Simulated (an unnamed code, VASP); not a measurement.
## Cross-check of SnS2 between VASP and the unnamed code

Aim: how closely do two programs agree when they are given the same cell, functional and k mesh? The cell is taken from a series of runs on this material, whose earlier steps may have relaxed, scaled, displaced or heated it; both programs get it as it stands.

Calculated with the unnamed code; plane waves, with VASP 6.6.1 beside it; LDA.

**1. Starting point**

It takes space group P6_3mc (No. 186, hexagonal). The conventional cell has a = 3.633 Å, b = 3.633 Å, c = 11.430 Å, α = 90.00°, β = 90.00°, γ = 120.00°. Nearest to Sn lie 6 S at 2.56 Å. Nearest to S lie 3 Sn at 2.56 Å. S has 3 Sn at 2.56 Å nearest. Farther neighbours and most contacts between anions are not listed.

**2. The unnamed code: dielectric response, LDA**

The unnamed code runs on its default PAW (the set named soft_2) files.

The response to a field tests empty states and converges slowly with the mesh.

Input file input.yaml:

```yaml
crystal:
  lattice:
    - [3.6329521129, 0.0, 0.0]
    - [-1.8164760564, 3.1462288205, 0.0]
    - [0.0, 0.0, 11.4301507373]
  atoms:
    - { symbol: Sn, position: [0.3333333333, 0.6666666667, 0.6251043855] }
    - { symbol: Sn, position: [0.6666666667, 0.3333333333, 0.1251043855] }
    - { symbol: S, position: [0.6666666667, 0.3333333333, 0.7532371345] }
    - { symbol: S, position: [0.3333333333, 0.6666666667, 0.2532371345] }
    - { symbol: S, position: [0.0, 0.0, -0.00333952] }
    - { symbol: S, position: [0.0, 0.0, 0.49666048] }
kpoints:
  mp_grid: { grid: [6, 6, 2] }
hamiltonian:
  xc: lda
scf:
  occupations: { method: fixed }
dielectric: {}
```

Command:

```bash
$ dft run input.yaml --threads 3 --pin off --max-ram 92160MiB --backend cuda --events-out ev --progress --plain --runs-dir out --devices 1 --max-vram 13GiB
```

Numbers of over 12 decimals in the logs are rounded to 6 here.

Log:

```text
GPUs: using 1 of 1 available (devices: 1).
Engine: dft, x86_64-unknown-linux-gnu
Pseudopotentials: kind: paw
Pseudopotential: Sn, paw, valence charge 14, recommended cutoff 420 eV (normal), Sn.paw
Pseudopotential: S, paw, valence charge 6, recommended cutoff 420 eV (normal), S.paw
Functional definition: SPW92
  exchange = slater_x
  correlation = pw_c
device memory: the entry about to start is reckoned to put 1.5 GiB on a device that reports 45.7 GiB free (of which the cap on the GPU budget leaves the run 13.0 GiB)
GPU FFT provider: cuFFT
GPU libraries: cuBLAS 13.8.2, cuFFT 12.4.0, cuSOLVER 12.3.4
Crystal: 6 atoms, lattice volume = 130.648 Å³
Basis set: ecut = 420 eV, 2499 PW (Γ), exchange–correlation on 50×50×160 points (8 copies of the dense FFT grid, shifted against one another)
Bands: 32, of which v1, the nominal top of the filled ones, is band 26 counted from 1 (25 counted from 0)
Symmetry: 12 space group operations
k-points: 26 of 72 (irreducible under 2 space group operations, time reversal used)
Non-local potential: Sn, projectors of the file, l = 0: 2, l = 1: 2, l = 2: 2, l = 3: 2
Non-local potential: S, projectors of the file, l = 0: 2, l = 1: 2, l = 2: 2
PAW form: soft (Blöchl's): semilocal exchange-correlation on the pseudo side does not see the compensation charge
PAW frozen core: Sn, regenerated for the run's functional, and the local potential with it (the file was generated under x = pbe(κ = 0.804, μ = 0.219515), c = pbe(β = 0.066725))
PAW frozen core: S, regenerated for the run's functional, and the local potential with it (the file was generated under x = pbe(κ = 0.804, μ = 0.219515), c = pbe(β = 0.066725))
PAW one-centre angular grid: Sn, 590 points (default); XC on 64 Gauss nodes
PAW one-centre angular grid: S, 110 points (default); XC on 64 Gauss nodes
Initial density: superposition of atomic densities (neutral atoms: chi_scale 0, normalization atom), corrected by the library's trained network
Initial wavefunctions: pseudopotential atomic-orbital guess
GPU buffer pool allocated for 50000 grid points (all kernels)
GPU transforms: local potential and band sums: pruned to the plane-wave sphere, on 25×25×80
Functional: x = slater, c = lda
SCF iter   1: F=—  HF=-15239.608697 eV  |F-HF|=—  |Δ(HF+E_count)|=         —  Δρ=7.92e-3  dr2=8.35e-2  ethr=1.77e-3  ⟨swp⟩=4.0  Hψ=3073  notcnv=0  defer=104
preconditioner: auto → Resta (q_TF=auto, 2.340 Å⁻¹)  ε∞=3.3  [insulator: Δε(μ)=0.792 eV  Ē_g=15.468 eV  n_scr=38 (ndim 8)  ℏωp=23.4 eV  f_vac=0.017  ε∞_Penn≈3.3]
SCF iter   2: F=—  HF=-15239.586732 eV  |F-HF|=—  |Δ(HF+E_count)|=   2.20e-2  Δρ=3.50e-3  dr2=1.08e-2  ethr=1.61e-4  ⟨swp⟩=2.4  Hψ=1232  notcnv=0  defer=104
SCF iter   3: F=—  HF=-15239.583635 eV  |F-HF|=—  |Δ(HF+E_count)|=   3.10e-3  Δρ=7.27e-4  dr2=5.35e-4  ethr=2.08e-5  ⟨swp⟩=2.0  Hψ=1508  notcnv=0  defer=104
SCF iter   4: F=—  HF=-15239.583562 eV  |F-HF|=—  |Δ(HF+E_count)|=   7.36e-5  Δρ=1.83e-4  dr2=4.20e-5  ethr=1.03e-6  ⟨swp⟩=2.7  Hψ=1394  notcnv=0  defer=104
SCF iter   5: F=—  HF=-15239.583462 eV  |F-HF|=—  |Δ(HF+E_count)|=   1.00e-4  Δρ=3.97e-5  dr2=2.57e-6  ethr=8.09e-8  ⟨swp⟩=2.0  Hψ=1352  notcnv=0  defer=80
SCF iter   6: F=—  HF=-15239.583585 eV  |F-HF|=—  |Δ(HF+E_count)|=   1.24e-4  Δρ=1.19e-5  dr2=2.36e-7  ethr=4.95e-9  ⟨swp⟩=2.2  Hψ=1496  notcnv=0  defer=58
SCF iter   7: F=—  HF=-15239.583585 eV  |F-HF|=—  |Δ(HF+E_count)|=   2.66e-8  Δρ=4.54e-6  dr2=5.33e-8  ethr=4.54e-10  ⟨swp⟩=2.0  Hψ=1449  notcnv=0  defer=58
SCF iter   8: F=—  HF=-15239.583585 eV  |F-HF|=—  |Δ(HF+E_count)|=   5.78e-9  Δρ=1.52e-6  dr2=3.01e-9  ethr=1.03e-10  ⟨swp⟩=2.0  Hψ=1041  notcnv=0  defer=58
SCF iter   9: F=—  HF=-15239.583585 eV  |F-HF|=—  |Δ(HF+E_count)|=   2.07e-9  Δρ=3.46e-7  dr2=2.32e-10  ethr=5.79e-12  ⟨swp⟩=2.0  Hψ=1456  notcnv=0  defer=58
SCF iter  10: F=-15239.583585 eV  HF=-15239.583585 eV  |F-HF|=3.64e-12  |Δ(HF+E_count)|=  3.27e-11  Δρ=6.96e-8  dr2=7.17e-12  ethr=1.00e-12  ⟨swp⟩=8.8  Hψ=3073  notcnv=0
SCF 1 converged in 10 iterations: F = -15239.583585 eV  dr2 = 7.17e-12
  greatest PAW one-centre occupation: 0.994 electrons in one spin orbital (limit 2), on the Sn atom at site 1 (counted from 0), in its partial waves of l = 2
the response reads at least the filled bands of the reference SCF and the lowest empty band at each k-point, and that SCF's band table does not vouch for those bands. The notice of the band table in this run's record says why
device memory: the entry about to start is reckoned to put 0.1 GiB (of the 0.1 GiB reckoned in all, the device holds 0.1 GiB already) on a device that reports 46.8 GiB free (of which the cap on the GPU budget leaves the run 13.0 GiB)
device memory: the entry about to start is reckoned to put 1.5 GiB (of the 1.5 GiB reckoned in all, the device holds 0.1 GiB already) on a device that reports 46.8 GiB free (of which the cap on the GPU budget leaves the run 13.0 GiB)
DFPT response loops at Γ: preconditioner auto → Resta (q_TF=auto, 2.340 Å⁻¹)  ε∞=8.4 (no band partly filled); β = 1.00, the filter's whole step (`scf.mixing.beta` (0.50) is not read by the response loops at its default; to damp them type it under 1.00, their step now; it binds the ground state too); Broyden in place of MSR1
── the response to a field inside a basis, on 10×10×4 k-points: an SCF that follows is theirs, and a resumed run solves both again ──
device memory: the entry about to start is reckoned to put 0.4 GiB on a device that reports 55.4 GiB free (of which the cap on the GPU budget leaves the run 13.0 GiB)
GPU FFT provider: cuFFT
GPU libraries: cuBLAS 13.8.2, cuFFT 12.4.0, cuSOLVER 12.3.4
Bands: 27, of which v1, the nominal top of the filled ones, is band 26 counted from 1 (25 counted from 0)
k-points: 60 of 400 (irreducible under 4 space group operations, time reversal used)
Initial density: handed on by an earlier stage of this run
Initial wavefunctions: pseudopotential atomic-orbital guess (no wavefunctions were taken with the density)
GPU buffer pool allocated for 50000 grid points (all kernels)
GPU transforms: band sums: pruned to the plane-wave sphere, on 25×25×80
Eigensolver: Dense (60 Hₖ)
SCF iter   1: F=—  HF=-15239.562880 eV  |F-HF|=—  |Δ(HF+E_count)|=         —  Δρ=2.56e-4  dr2=7.09e-5  ethr=1.00e-1
preconditioner: auto → Resta (q_TF=auto, 2.340 Å⁻¹)  ε∞=4.1  [insulator: Δε(μ)=0.991 eV  Ē_g=13.263 eV  n_scr=38 (ndim 8)  ℏωp=23.4 eV  f_vac=0.014  ε∞_Penn≈4.1]
SCF iter   2: F=—  HF=-15239.562868 eV  |F-HF|=—  |Δ(HF+E_count)|=   1.16e-5  Δρ=1.38e-4  dr2=1.52e-5  ethr=1.36e-7
SCF iter   3: F=—  HF=-15239.562867 eV  |F-HF|=—  |Δ(HF+E_count)|=   1.06e-6  Δρ=3.28e-5  dr2=1.21e-6  ethr=2.92e-8
SCF iter   4: F=-15239.562867 eV  HF=-15239.562867 eV  |F-HF|=7.11e-9  |Δ(HF+E_count)|=   4.92e-8  Δρ=5.47e-6  dr2=4.75e-8  ethr=2.33e-9
SCF 1 converged in 4 iterations: F = -15239.562867 eV  dr2 = 4.75e-8
  greatest PAW one-centre occupation: 0.995 electrons in one spin orbital (limit 2), on the Sn atom at site 1 (counted from 0), in its partial waves of l = 2
device memory: the entry about to start is reckoned to put 0.1 GiB (of the 0.2 GiB reckoned in all, the device holds 0.1 GiB already) on a device that reports 51.2 GiB free (of which the cap on the GPU budget leaves the run 12.8 GiB)
device memory: the entry about to start is reckoned to put 2.5 GiB on a device that reports 53.1 GiB free (of which the cap on the GPU budget leaves the run 12.8 GiB)
DFPT response loops at Γ: preconditioner auto → Resta (q_TF=auto, 2.340 Å⁻¹)  ε∞=7.8 (no band partly filled); β = 1.00, the filter's whole step (`scf.mixing.beta` (0.50) is not read by the response loops at its default; to damp them type it under 1.00, their step now; it binds the ground state too); Broyden in place of MSR1
SCF converged after 10 iterations
Free energy (F): -15239.583585 eV
Harris-Foulkes:  -15239.583585 eV  (|F-HF|=3.64e-12)
Internal energy: -15239.583585 eV  (E = F + TS)
E sigma→0 (E₀):  -15239.583585 eV
Fermi energy:    6.978451 eV
--- Per-component energies (eV) ---
  E_band       = -223.519263
  E_kinetic    = 806.701468
  E_local      = -3017.105426  (includes V_loc(G=0)·N_el)
  E_nonlocal   = 66.712603
  E_hartree    = 1608.096725
  E_xc         = -1140.108193
  E_vxc        = -545.405265  (∫ρ·V_xc dr)
  E_paw        = -10276.770690  (= ΣΔE_a)
  E_vpaw       = -750.616027  (= ΣTr[D̂ρ^β])
  E_aug_tail   = 0.000005  (compensation charges beyond the density's cutoff)
  E_ewald      = -3288.572664
  E_core_change = 1.462587  (= ΣΔE_core)
  E_smearing   = -0.000000  (= −TS)
  E_closure    = -0.000000  (closes the sum)
  Σ components = -15239.583585   (vs F -15239.583585, Δ=0.00e0)
--- Band table (eV; the first three rows and the last of 26) ---
  k-point 0: bands = [... 22 lower, 6.4243, 6.6213, 6.6213, 6.9785, 8.5697, 9.9365, 10.2209, 10.4249, ... 2 higher]
  k-point 1: bands = [... 22 lower, 6.5408, 6.5408, 6.5408, 6.5408, 9.4229, 9.4229, 10.3138, 10.3138, ... 2 higher]
  k-point 2: bands = [... 22 lower, 5.6658, 6.4506, 6.7610, 6.9382, 9.4693, 9.6820, 11.1318, 11.4145, ... 2 higher]
  k-point 25: bands = [... 22 lower, 5.4920, 5.4920, 6.3985, 6.3985, 9.0745, 9.0745, 12.1154, 12.1154, ... 2 higher]
--- Dielectric response (ions clamped): 3 representative field directions + reference, inside a basis on a mesh of 400 k-points (Σ response iterations 18) ---
  ε∞ (high-frequency dielectric tensor):
        9.237838    -0.000000    -0.000000
       -0.000000     9.237838     0.000000
       -0.000000     0.000000     7.665394
  Born effective charges Z* (e; rows j = field, columns β = displacement):
    site 0:
         4.88321   -0.00000   -0.00000
        -0.00000    4.88321   -0.00000
        -0.00000   -0.00000    1.98177
    site 1:
         4.88321   -0.00000   -0.00000
        -0.00000    4.88321    0.00000
        -0.00000    0.00000    1.98177
    site 2:
        -2.46370    0.00000    0.00000
         0.00000   -2.46370    0.00000
         0.00000    0.00000   -0.95856
    site 3:
        -2.46370    0.00000    0.00000
         0.00000   -2.46370   -0.00000
         0.00000   -0.00000   -0.95856
    site 4:
        -2.41951    0.00000    0.00000
         0.00000   -2.41951   -0.00000
         0.00000   -0.00000   -1.02320
    site 5:
        -2.41951    0.00000    0.00000
         0.00000   -2.41951    0.00000
         0.00000    0.00000   -1.02320
  Z* charge neutrality: 1.347e-2 e pre-enforcement
  solved inside a basis spanned on kpoints, on 10×10×4 k-points, its susceptibility summed on 18×18×6: ε∞ is read to err by 3.5e-2, Z* by 3.0e-2 e (field_mesh: kpoints solves on kpoints); Z* is corrected for what the basis lacks
```

It took 38 s on 1 × NVIDIA H100 80GB HBM3 (shared by up to 6 runs) with 3 threads of AMD EPYC 7R13 (Zen 3), shared host; peak memory 2.2 GiB.

The column dr2 measures how far the density is from self-consistency, as an energy; F and HF (Harris–Foulkes) agree once it is small.

(Part 1 of 2 ends here.)

[Lines on the potential files, build, host, timing and source positions are cut from VASP's logs without a mark.]

[Logs are printed without paths, hosts, clocks, repeated set-up lines and the standing remarks that a program may print on its own settings, such as how far it seeks lower states.]

[Hosts, paths, dates, database ids (printed as entryN), source tags and the programs' standing remarks are cut or masked in the printed files.]

[VASP runs that did not converge can be left out without a line of their own.]
